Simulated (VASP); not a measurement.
SbSI2:

```xyz
8
Lattice="5.5235 0.0000 0.0000 0.0000 6.3946 0.0000 0.0000 0.0000 12.3430" Properties=species:S:1:pos:R:3 pbc="T T T"
I     0.0000    0.0100    9.6345
I     0.0000    6.3846    3.4630
I     2.7618    3.2116    7.5708
I     2.7618    3.1829    1.3993
Sb    0.0000    2.6918    2.5091
Sb    0.0000    3.7028    8.6806
S     0.0000    2.5379   10.7139
S     0.0000    3.8566    4.5424
```

The cell comes from a database or a generator and needn't be the stable form of this composition.

| Property | Result |
| --- | --- |
| Program | VASP 6.6.1 |
| Task | single point |
| Functional | PBE |
| Potentials or basis | VASP PAW PBE potentials, release 64 (I, Sb, S) |
| Cutoff | 520 eV |
| k mesh | 5 × 4 × 3 |
| Occupations | fermi-dirac, width 0.05 eV |
| Spin | no spin polarisation |

On this cell: pressure 0.1 GPa; largest force 0.232 eV/Å; band gap on the k mesh none (metal or under the smearing width).

The same run follows on a disturbed copy (atoms moved at random, drawn with an rms of 0.05 Å):

```
I Sb S
1.0
     5.52354    0.00000    0.00000
     0.00000    6.39455    0.00000
     0.00000    0.00000   12.34303
I Sb S
4 2 2
Cartesian
  0.0238 0.0077 9.5657
  0.0148 6.4363 3.4362
  2.7346 3.1947 7.5934
  2.7861 3.2017 1.3328
  -0.0026 2.6973 2.4978
  0.0087 3.7031 8.6704
  0.0101 2.6162 10.7026
  0.0083 3.8433 4.5310
```

Question: What does the disturbed cell give?

Answer: The energy (extrapolated to zero smearing) moves by +2.1 meV/atom; pressure 0.2 GPa; largest force 0.305 eV/Å; band gap on the k mesh none (metal or under the smearing width).

Forces on the atoms (eV/Å):
```
I   -0.016  0.063  0.067
I   -0.012 -0.195  0.089
I    0.060 -0.063 -0.120
I   -0.033  0.028  0.025
Sb   0.045  0.136  0.090
Sb  -0.044  0.266 -0.081
S    0.005 -0.277  0.129
S   -0.006  0.041 -0.199
```

Stress tensor (GPa, compression positive):
```
-0.27 -0.01 -0.02
-0.01  0.83 -0.21
-0.02 -0.21  0.03
```

Caveats: this functional lacks dispersion, which binds the layers, so the pressure and a relaxed spacing across them are unreliable (some runs).

Cost: of two timed runs behind this (PBE single point; inputs of 8 atoms), the shorter took 6.9 min of wall time and the longer 12 min, on one MPI rank of Intel Xeon Platinum 8488C (Sapphire Rapids). Launch command: `mpirun -np 1 vasp_std > vasp.out`. The hosts were shared with other jobs, which can slow a run.
